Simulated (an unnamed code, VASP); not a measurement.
**TiO2 (Rutile) in two plane-wave programs**

Aim: how closely do two programs agree when they are given the same cell, functional and k mesh?

Main program and level: unnamed code; plane waves, with VASP 6.6.1 beside it; band structure at PBE, band structure at r2SCAN and band structure at LDA, DFT+U.

## Step 1: Set-up

The structure is tetragonal, space group P4_2/mnm (No. 136). Conventional cell: a = 4.592 Å, b = 4.592 Å, c = 2.957 Å, α = 90.00°, β = 90.00°, γ = 90.00°. Ti has 6 O at 1.95 to 1.98 Å nearest. Nearest to O lie 3 Ti at 1.95 to 1.98 Å. Farther neighbours and most contacts between anions are not listed.

## Step 2: VASP: band structure, PBE

Levels along a path test the potential and the projectors away from the mesh points.

Lines of VASP's logs that name or quote its potential files are left out.

INCAR reads:

```
SYSTEM = TiO2
PREC = Accurate
ENCUT = 460
EDIFF = 1E-06
NELM = 100
ISMEAR = 0
SIGMA = 0.03
LREAL = .FALSE.
ALGO = Normal
GGA = PE
NBANDS = 40
LORBIT = 11
LWAVE = .FALSE.
LCHARG = .FALSE.
KPAR = 8
LASPH = .TRUE.
```

POSCAR reads:

```
TiO2
1.0
    4.5922000000      0.0000000000      0.0000000000
    0.0000000000      4.5922000000      0.0000000000
    0.0000000000      0.0000000000      2.9574000000
Ti O
2 4
Direct
    0.5000000000      0.5000000000      0.5000000000
    0.0000000000      0.0000000000      0.0000000000
    0.8049600000      0.1950400000      0.5000000000
    0.6950400000      0.6950400000      0.0000000000
    0.1950400000      0.8049600000      0.5000000000
    0.3049600000      0.3049600000      0.0000000000
```

KPOINTS reads:

```
Automatic mesh
0
Gamma
6 6 8
0 0 0
```

KPOINTS_OPT reads:

```
Line mode
8
Line-mode
Reciprocal
  0.00000000   0.00000000   0.00000000 GAMMA
  0.00000000   0.50000000   0.00000000 X

  0.00000000   0.50000000   0.00000000 X
  0.50000000   0.50000000   0.00000000 M

  0.50000000   0.50000000   0.00000000 M
  0.00000000   0.00000000   0.00000000 GAMMA

  0.00000000   0.00000000   0.00000000 GAMMA
  0.00000000   0.00000000   0.50000000 Z

  0.00000000   0.00000000   0.50000000 Z
  0.00000000   0.50000000   0.50000000 R

  0.00000000   0.50000000   0.50000000 R
  0.50000000   0.50000000   0.50000000 A

  0.50000000   0.50000000   0.50000000 A
  0.00000000   0.00000000   0.50000000 Z

  0.00000000   0.50000000   0.00000000 X
  0.00000000   0.50000000   0.50000000 R

  0.50000000   0.50000000   0.00000000 M
  0.50000000   0.50000000   0.50000000 A
```

The projector-augmented-wave data sets are Ti_sv and O (PBE family, release 64).

The run is started by

```console
$ mpirun -np 8 vasp_std
```

Numbers of over 12 decimals in the logs are rounded to 6 here.

What it wrote:

```text
[banner, memory and clock lines left out]
running    8 mpi-ranks, on    1 nodes
 distrk:  each k-point on    1 cores,    8 groups
 distr:  one band on    1 cores,    1 groups

 POSCAR found type information on POSCAR TiO
 POSCAR found :  2 types and       6 ions
|                                                                             |
|           W    W    AA    RRRRR   N    N  II  N    N   GGGG   !!!           |
|           W    W   A  A   R    R  NN   N  II  NN   N  G    G  !!!           |
|           W    W  A    A  R    R  N N  N  II  N N  N  G       !!!           |
|           W WW W  AAAAAA  RRRRR   N  N N  II  N  N N  G  GGG   !            |
|           WW  WW  A    A  R   R   N   NN  II  N   NN  G    G                |
|           W    W  A    A  R    R  N    N  II  N    N   GGGG   !!!           |
|                                                                             |
|     For optimal performance we recommend to set                             |
|       NCORE = 2 up to number-of-cores-per-socket                            |
|     NCORE specifies how many cores store one orbital (NPAR=cpu/NCORE).      |
|     This setting can greatly improve the performance of VASP for DFT.       |
|     The default, NCORE=1 might be grossly inefficient on modern             |
|     multi-core architectures or massively parallel machines. Do your        |
|     Unfortunately you need to use the default for GW and RPA                |
|     calculations (for HF NCORE is supported but not extensively tested      |
|     yet).                                                                   |
|                                                                             |

 LDA part: xc-table for (Slater+PW92), standard interpolation
 POSCAR, INCAR and KPOINTS ok, starting setup
 FFT: planning ... GRIDC
 FFT: planning ... GRID_SOFT
 FFT: planning ... GRID
 WAVECAR not read
 entering main loop
       N       E                     dE             d eps       ncg     rms          rms(c)
DAV:   1     0.591382849575E+03    0.59138E+03   -0.21451E+04  4008   0.131E+03
DAV:   2     0.595790630410E+01   -0.58542E+03   -0.53031E+03  4240   0.421E+02
DAV:   3    -0.668601136321E+02   -0.72818E+02   -0.71496E+02  5296   0.150E+02
DAV:   4    -0.709826174535E+02   -0.41225E+01   -0.41052E+01  5688   0.309E+01
DAV:   5    -0.711082825548E+02   -0.12567E+00   -0.12566E+00  4976   0.413E+00    0.315E+01
DAV:   6    -0.543517055300E+02    0.16757E+02   -0.38610E+01  5232   0.728E+01    0.116E+01
DAV:   7    -0.539246492810E+02    0.42706E+00   -0.72598E+00  4632   0.269E+01    0.958E+00
DAV:   8    -0.538277302706E+02    0.96919E-01   -0.39243E-01  4888   0.411E+00    0.765E+00
DAV:   9    -0.539058651339E+02   -0.78135E-01   -0.75608E-01  5768   0.122E+01    0.454E+00
DAV:  10    -0.537043623728E+02    0.20150E+00   -0.20273E-01  5096   0.452E+00    0.204E+00
DAV:  11    -0.536571874422E+02    0.47175E-01   -0.96354E-02  5728   0.341E+00    0.795E-01
DAV:  12    -0.536539458069E+02    0.32416E-02   -0.13479E-02  4368   0.835E-01    0.519E-01
DAV:  13    -0.536534878309E+02    0.45798E-03   -0.14004E-03  4744   0.346E-01    0.261E-01
DAV:  14    -0.536530063769E+02    0.48145E-03   -0.11808E-03  4504   0.187E-01    0.564E-02
DAV:  15    -0.536529878231E+02    0.18554E-04   -0.57949E-05  5384   0.432E-02    0.466E-02
DAV:  16    -0.536529620609E+02    0.25762E-04   -0.15782E-05  5800   0.549E-02    0.107E-02
DAV:  17    -0.536529606624E+02    0.13984E-05   -0.36310E-06  4672   0.171E-02    0.546E-03
DAV:  18    -0.536529605058E+02    0.15666E-06   -0.10725E-06  2688   0.764E-03
   1 F= -.53652961E+02 E0= -.53652961E+02  d E =-.694922E-59
 Start KPOINTS_OPT (optional k-point list driver)
k-point batch [1-50\72]
       N       E                     dE             ncg
DAV:   1     0.812641868960E+03   -0.54633E+05     4000
DAV:   2    -0.262695040196E+05   -0.27082E+05     4240
DAV:   3    -0.295940566651E+05   -0.33246E+04     5296
DAV:   4    -0.298096149097E+05   -0.21556E+03     5736
DAV:   5    -0.298159452402E+05   -0.63303E+01     4688
DAV:   6    -0.298160587050E+05   -0.11346E+00     5304
DAV:   7    -0.298160619561E+05   -0.32511E-02     4760
DAV:   8    -0.298160620817E+05   -0.12562E-03     4104
DAV:   9    -0.298160620870E+05   -0.53243E-05     2928
DAV:  10    -0.298160620875E+05   -0.41912E-06     2728
k-point batch [51-72\72]
       N       E                     dE             ncg
DAV:   1     0.401467526802E+05   -0.32727E+05     1760
DAV:   2     0.282062635087E+05   -0.11940E+05     1880
DAV:   3     0.267241050126E+05   -0.14822E+04     2296
DAV:   4     0.266260030558E+05   -0.98102E+02     2568
DAV:   5     0.266229487499E+05   -0.30543E+01     2080
DAV:   6     0.266228946316E+05   -0.54118E-01     2368
DAV:   7     0.266228939358E+05   -0.69582E-03     2080
DAV:   8     0.266228939261E+05   -0.96929E-05     1840
DAV:   9     0.266228939259E+05   -0.16974E-06     1200
```

OUTCAR, selected parts (step 2):

```text
ion  position               nearest neighbor table
   1  0.500  0.500  0.500-   4 1.95   6 1.95   4 1.95   6 1.95   5 1.98   3 1.98
   2  0.000  0.000  0.000-   3 1.95   5 1.95   3 1.95   5 1.95   4 1.98   6 1.98
   3  0.805  0.195  0.500-   2 1.95   2 1.95   1 1.98
   4  0.695  0.695  0.000-   1 1.95   1 1.95   2 1.98
   5  0.195  0.805  0.500-   2 1.95   2 1.95   1 1.98
   6  0.305  0.305  0.000-   1 1.95   1 1.95   2 1.98

  LATTYP: Found a simple tetragonal cell.
 ALAT       =     4.5922000000
 C/A-ratio  =     0.6440050520

 Subroutine GETGRP returns: Found 16 space group operations
 (whereof  8 operations were pure point group operations)

The static configuration has the point symmetry D_2h.
 The point group associated with its full space group is D_4h.

 Found     50 irreducible k-points:

   k-points           NKPTS =     50   k-points in BZ     NKDIM =     50   number of bands    NBANDS=     40

   dimension x,y,z NGX =    32 NGY =   32 NGZ =   24
   dimension x,y,z NGXF=    64 NGYF=   64 NGZF=   48

   ENCUT  =  460.0 eV  33.81 Ry    5.81 a.u.   8.03  8.03  5.17*2*pi/ulx,y,z

   NELECT =      48.0000    total number of electrons

 k-points in reciprocal lattice and weights: Automatic mesh
   0.00000000  0.00000000  0.00000000       0.003
   0.16666667  0.00000000  0.00000000       0.014
   0.33333333  0.00000000  0.00000000       0.014
   0.50000000  0.00000000  0.00000000       0.007
   0.16666667  0.16666667  0.00000000       0.014
   0.33333333  0.16666667  0.00000000       0.028
   0.50000000  0.16666667  0.00000000       0.014
   0.33333333  0.33333333  0.00000000       0.014
   0.50000000  0.33333333  0.00000000       0.014
[...]
0.50000000  0.33333333  0.50000000       0.014
   0.50000000  0.50000000  0.50000000       0.003

 average (electrostatic) potential at core
       1 -76.1909       2 -76.1909       3 -69.2964       4 -69.2964       5 -69.2964
       6 -69.2964

 E-fermi :   5.1963

 k-point     1 :       0.0000    0.0000    0.0000
  band No.  band energies     occupation
    ...
     20       2.8759      2.00000
     21       4.1545      2.00000
     22       4.4144      2.00000
     23       4.4144      2.00000
     24       4.8589      2.00000
     25       6.7303      0.00000
     26       7.0401      0.00000
     27       7.2650      0.00000
     28       7.3546      0.00000
     29       7.3546      0.00000
    ...

 k-point     2 :       0.1667    0.0000    0.0000
  band No.  band energies     occupation
    ...
     20       2.8910      2.00000
     21       3.9225      2.00000
     22       3.9781      2.00000
     23       4.1904      2.00000
     24       4.7596      2.00000
     25       6.8830      0.00000
     26       7.2322      0.00000
     27       7.4638      0.00000
     28       7.4642      0.00000
     29       7.5074      0.00000
    ...

 k-point     3 :       0.3333    0.0000    0.0000
  band No.  band energies     occupation
    ...
     20       2.8636      2.00000
     21       2.9803      2.00000
     22       3.5918      2.00000
     23       3.9676      2.00000
     24       4.4577      2.00000
     25       7.1793      0.00000
     26       7.4420      0.00000
     27       7.7079      0.00000
     28       7.7813      0.00000
     29       7.9067      0.00000
    ...

  Total        2.0026189      2.0026189      1.8122796      0.0000000      0.0000000      0.0000000
  in kB       51.4466654     51.4466654     46.5569070      0.0000000      0.0000000      0.0000000
  external PRESSURE =      49.8167459 kB  Pullay stress =       0.0000000 kB

  energy-cutoff  :      460.00
  volume of cell :       62.37
      direct lattice vectors                 reciprocal lattice vectors
     4.592200000  0.000000000  0.000000000     0.217760550  0.000000000  0.000000000
     0.000000000  4.592200000  0.000000000     0.000000000  0.217760550  0.000000000
     0.000000000  0.000000000  2.957400000     0.000000000  0.000000000  0.338134848

 POSITION                                       TOTAL-FORCE (eV/Angst)
 -----------------------------------------------------------------------------------
      2.29610      2.29610      1.47870         0.000000      0.000000     -0.000000
      0.00000      0.00000      0.00000         0.000000      0.000000     -0.000000
      3.69654      0.89566      1.47870        -0.089269      0.089269     -0.000000
      3.19176      3.19176      0.00000         0.089269      0.089269     -0.000000
      0.89566      3.69654      1.47870         0.089269     -0.089269      0.000000
      1.40044      1.40044      0.00000        -0.089269     -0.089269      0.000000
 -----------------------------------------------------------------------------------
    total drift:                                0.000000     -0.000000     -0.000000

  FREE ENERGIE OF THE ION-ELECTRON SYSTEM (eV)
  ---------------------------------------------------
  free  energy   TOTEN  =       -53.6529605058 eV

  energy  without entropy=      -53.6529605058  energy(sigma->0) =      -53.65296051

 total charge
# of ion       s       p       d       tot
------------------------------------------
    1        2.222   6.302   1.719  10.242
    2        2.222   6.302   1.719  10.242
    3        1.581   3.506   0.000   5.086
    4        1.581   3.506   0.000   5.086
    5        1.581   3.506   0.000   5.086
    6        1.581   3.506   0.000   5.086
--------------------------------------------------
tot         10.768  26.626   3.437  40.830

[... 3 further parts left out ...]
```

This run has no spin polarisation, although Ti can carry a moment.

## Step 3: unnamed code: band structure, PBE

The unnamed code runs on its default PAW (the set named soft_2) files.

The same cell, functional, mesh and smearing now go to the unnamed code, which takes its cutoff from its data sets.

input.yaml reads:

```yaml
crystal:
  lattice:
    - [4.5922, 0.0, 0.0]
    - [0.0, 4.5922, 0.0]
    - [0.0, 0.0, 2.9574]
  atoms:
    - { symbol: Ti, position: [0.5, 0.5, 0.5] }
    - { symbol: Ti, position: [0.0, 0.0, 0.0] }
    - { symbol: O, position: [0.80496, 0.19504, 0.5] }
    - { symbol: O, position: [0.69504, 0.69504, 0.0] }
    - { symbol: O, position: [0.19504, 0.80496, 0.5] }
    - { symbol: O, position: [0.30496, 0.30496, 0.0] }
hamiltonian:
  xc: pbe
  pseudopotentials: { kind: paw }
kpoints:
  mp_grid: { grid: [6, 6, 8] }
  band_path:
    path:
      - [0.0, 0.0, 0.0]
      - [0.0, 0.14286, 0.0]
      - [0.0, 0.28571, 0.0]
      - [0.0, 0.5, 0.0]
      - [0.07143, 0.5, 0.0]
      - [0.28571, 0.5, 0.0]
      - [0.42857, 0.5, 0.0]
      - [0.42857, 0.42857, 0.0]
      - [0.28571, 0.28571, 0.0]
      - [0.07143, 0.07143, 0.0]
      - [0.0, 0.0, 0.0]
      - [0.0, 0.0, 0.14286]
      - [0.0, 0.0, 0.35714]
      - [0.0, 0.0, 0.5]
      - [0.0, 0.14286, 0.5]
      - [0.0, 0.28571, 0.5]
      - [0.0, 0.5, 0.5]
      - [0.07143, 0.5, 0.5]
      - [0.28571, 0.5, 0.5]
      - [0.42857, 0.5, 0.5]
      - [0.5, 0.5, 0.5]
      - [0.28571, 0.28571, 0.5]
      - [0.14286, 0.14286, 0.5]
      - [0.0, 0.5, 0.0]
      - [0.0, 0.5, 0.14286]
      - [0.0, 0.5, 0.35714]
      - [0.0, 0.5, 0.5]
      - [0.5, 0.5, 0.14286]
      - [0.5, 0.5, 0.28571]
      - [0.5, 0.5, 0.5]
    npoints: 1
scf:
  occupations: { method: gaussian, width: 0.03 }
  n_extra_bands: 9
output:
  forces: true
  stress: true
  eigenvalues: true
  write_density: true
  write_potential: true
  elf: true
  volumetric_format: npy
```

The run is started by

```console
$ dft run input.yaml --threads 4 --pin off --max-ram 9216MiB --backend cpu --events-out ev --progress --plain --runs-dir out
```

What it wrote:

```text
scf.n_extra_bands = 9 over 24 filled bands (N_el = 48.0): the run solves 33 bands
Engine: dft, x86_64-unknown-linux-gnu
Pseudopotentials: kind: paw
Pseudopotential: Ti, paw, valence charge 12, recommended cutoff 420 eV (normal), Ti.paw
Pseudopotential: O, paw, valence charge 6, recommended cutoff 420 eV (normal), O.paw
Functional definition: PBE
  parameter kappa = 0.804
  parameter beta = 0.066725
  exchange = pbe_x(kappa = kappa, mu = beta*pi^2/3)
  correlation = pbe_c(beta = beta)
Crystal: 6 atoms, lattice volume = 62.367 Å³
Basis set: ecut = 420 eV, 1217 PW (Γ), exchange–correlation on 64×64×40 points (8 copies of the dense FFT grid, shifted against one another)
Bands: 33, of which v1, the nominal top of the filled ones, is band 24 counted from 1 (23 counted from 0)
Symmetry: 16 space group operations
Space group: P42/mnm (ITA 136), of the structure as read, at distance tolerance 4.0e-5 Å
k-points: 50 of 288
Non-local potential: Ti, projectors of the file, l = 0: 3, l = 1: 2, l = 2: 3, l = 3: 1
Non-local potential: O, projectors of the file, l = 0: 2, l = 1: 2, l = 2: 1
PAW form: soft (Blöchl's): semilocal exchange-correlation on the pseudo side does not see the compensation charge
PAW one-centre angular grid: Ti, 590 points (default); XC on 64 Gauss nodes
PAW one-centre angular grid: O, 110 points (default); XC on 64 Gauss nodes
Initial density: superposition of atomic densities (neutral atoms: chi_scale 0, normalization atom), corrected by the library's trained network
Initial wavefunctions: pseudopotential atomic-orbital guess
Functional: x = pbe(κ = 0.804, μ = 0.219515), c = pbe(β = 0.066725)
SCF iter   1: F=—  HF=-7277.277985 eV  |F-HF|=—  |Δ(HF+E_count)|=         —  Δρ=2.16e-3  dr2=1.76e-3  ethr=1.77e-3  ⟨swp⟩=6.2  Hψ=6966  notcnv=0  defer=4
preconditioner: auto → Resta (q_TF=auto, 2.612 Å⁻¹)  ε∞=7.6  [insulator: Δε(μ)=1.877 eV  Ē_g=10.350 eV  σ=0.030 eV  W_gap=1.00  n_scr=18 (ndim 8)  ℏωp=26.6 eV  f_vac=0.017  D(μ)=0.00/eV (n_scr^D=0)  ε∞_Penn≈7.6]
SCF iter   2: F=—  HF=-7277.278742 eV  |F-HF|=—  |Δ(HF+E_count)|=   7.57e-4  Δρ=1.31e-3  dr2=5.68e-4  ethr=3.66e-6  ⟨swp⟩=2.5  Hψ=3094  notcnv=0  defer=35
SCF iter   3: F=—  HF=-7277.278982 eV  |F-HF|=—  |Δ(HF+E_count)|=   2.40e-4  Δρ=6.46e-4  dr2=1.50e-4  ethr=1.18e-6  ⟨swp⟩=2.5  Hψ=2487  notcnv=0  defer=35
SCF iter   4: F=—  HF=-7277.279126 eV  |F-HF|=—  |Δ(HF+E_count)|=   1.44e-4  Δρ=2.27e-4  dr2=2.33e-5  ethr=3.12e-7  ⟨swp⟩=2.5  Hψ=2247  notcnv=0  defer=35
SCF iter   5: F=—  HF=-7277.279120 eV  |F-HF|=—  |Δ(HF+E_count)|=   6.61e-6  Δρ=4.60e-5  dr2=1.33e-6  ethr=4.85e-8  ⟨swp⟩=2.1  Hψ=2147  notcnv=0  defer=35
SCF iter   6: F=-7277.279120 eV  HF=-7277.279120 eV  |F-HF|=3.15e-8  |Δ(HF+E_count)|=   6.17e-7  Δρ=7.86e-6  dr2=5.84e-8  ethr=2.08e-10  ⟨swp⟩=9.7  Hψ=10674  notcnv=0
SCF 1 converged in 6 iterations: F = -7277.279120 eV  dr2 = 5.84e-8
  greatest PAW one-centre occupation: 0.999 electrons in one spin orbital (limit 2), on the Ti atom at site 1 (counted from 0), in its partial waves of l = 0
NSCF: frozen V_eff on 30 k-points
SCF converged after 6 iterations
Free energy (F): -7277.279120 eV
Harris-Foulkes:  -7277.279120 eV  (|F-HF|=3.15e-8)
Internal energy: -7277.279120 eV  (E = F + TS)
E sigma→0 (E₀):  -7277.279120 eV
Fermi energy:    10.097161 eV
--- Per-component energies (eV) ---
  E_band       = -390.223147
  E_kinetic    = 1247.544199
  E_local      = -3084.276872  (includes V_loc(G=0)·N_el)
  E_nonlocal   = 196.440881
  E_hartree    = 1175.042311
  E_xc         = -492.947644
  E_vxc        = -624.336531  (∫ρ·V_xc dr)
  E_paw        = -2721.997264  (= ΣΔE_a)
  E_vpaw       = -475.681568  (= ΣTr[D̂ρ^β])
  E_aug_tail   = 0.010093  (compensation charges beyond the density's cutoff)
  E_ewald      = -3597.094824
  E_smearing   = -0.000000  (= −TS)
  E_closure    = 0.000000  (closes the sum)
  Σ components = -7277.279120   (vs F -7277.279120, Δ=0.00e0)
--- Forces (eV/Å), atoms counted from 1 ---
  atom   1  Ti     0.00000000     0.00000000     0.00000000
  atom   2  Ti     0.00000000    -0.00000000     0.00000000
  atom   3  O     -0.07002784     0.07002784     0.00000000
  atom   4  O      0.07002784     0.07002784     0.00000000
  atom   5  O      0.07002784    -0.07002784     0.00000000
  atom   6  O     -0.07002784    -0.07002784     0.00000000
  max |Σ_I F_I| component: 1.39e-17 eV/Å
--- Stress (GPa, compression-positive) ---
        5.654812       0.000000       0.000000
        0.000000       5.654812       0.000000
        0.000000       0.000000       4.847694
  P = ⅓ Tr σ = 5.3858 GPa (53.858 kbar)
--- Band table (eV; the first three rows and the last of 50) ---
  k-point 0: bands = [... 20 lower, 8.4502, 8.7088, 8.7088, 9.1482, 11.0461, 11.3542, 11.5790, 11.6686, ... 5 higher]
  k-point 1: bands = [... 20 lower, 7.8291, 8.4000, 8.4000, 9.0697, 11.4123, 11.4795, 11.4934, 11.8687, ... 5 higher]
  k-point 2: bands = [... 20 lower, 7.3749, 7.6758, 7.6758, 8.6839, 11.3985, 11.7251, 12.0038, 12.3049, ... 5 higher]
  k-point 49: bands = [... 20 lower, 7.8711, 7.8711, 8.4787, 8.4787, 11.7615, 11.7615, 12.3805, 12.3805, ... 5 higher]
```

Wall time 1.6 s (4 threads of Intel Xeon Platinum 8375C at 2.90GHz (Ice Lake), shared host); peak memory 0.47 GiB; 5.7 s of CPU time.

[end of part 1 of 3]

[Lines on the potential files, build, host, timing and source positions are cut from VASP's logs without a mark.]

[Logs are printed without paths, hosts, clocks, repeated set-up lines and the standing remarks that a program may print on its own settings, such as how far it seeks lower states.]

[Hosts, paths, dates, database ids (printed as entryN), source tags and the programs' standing remarks are cut or masked in the printed files.]
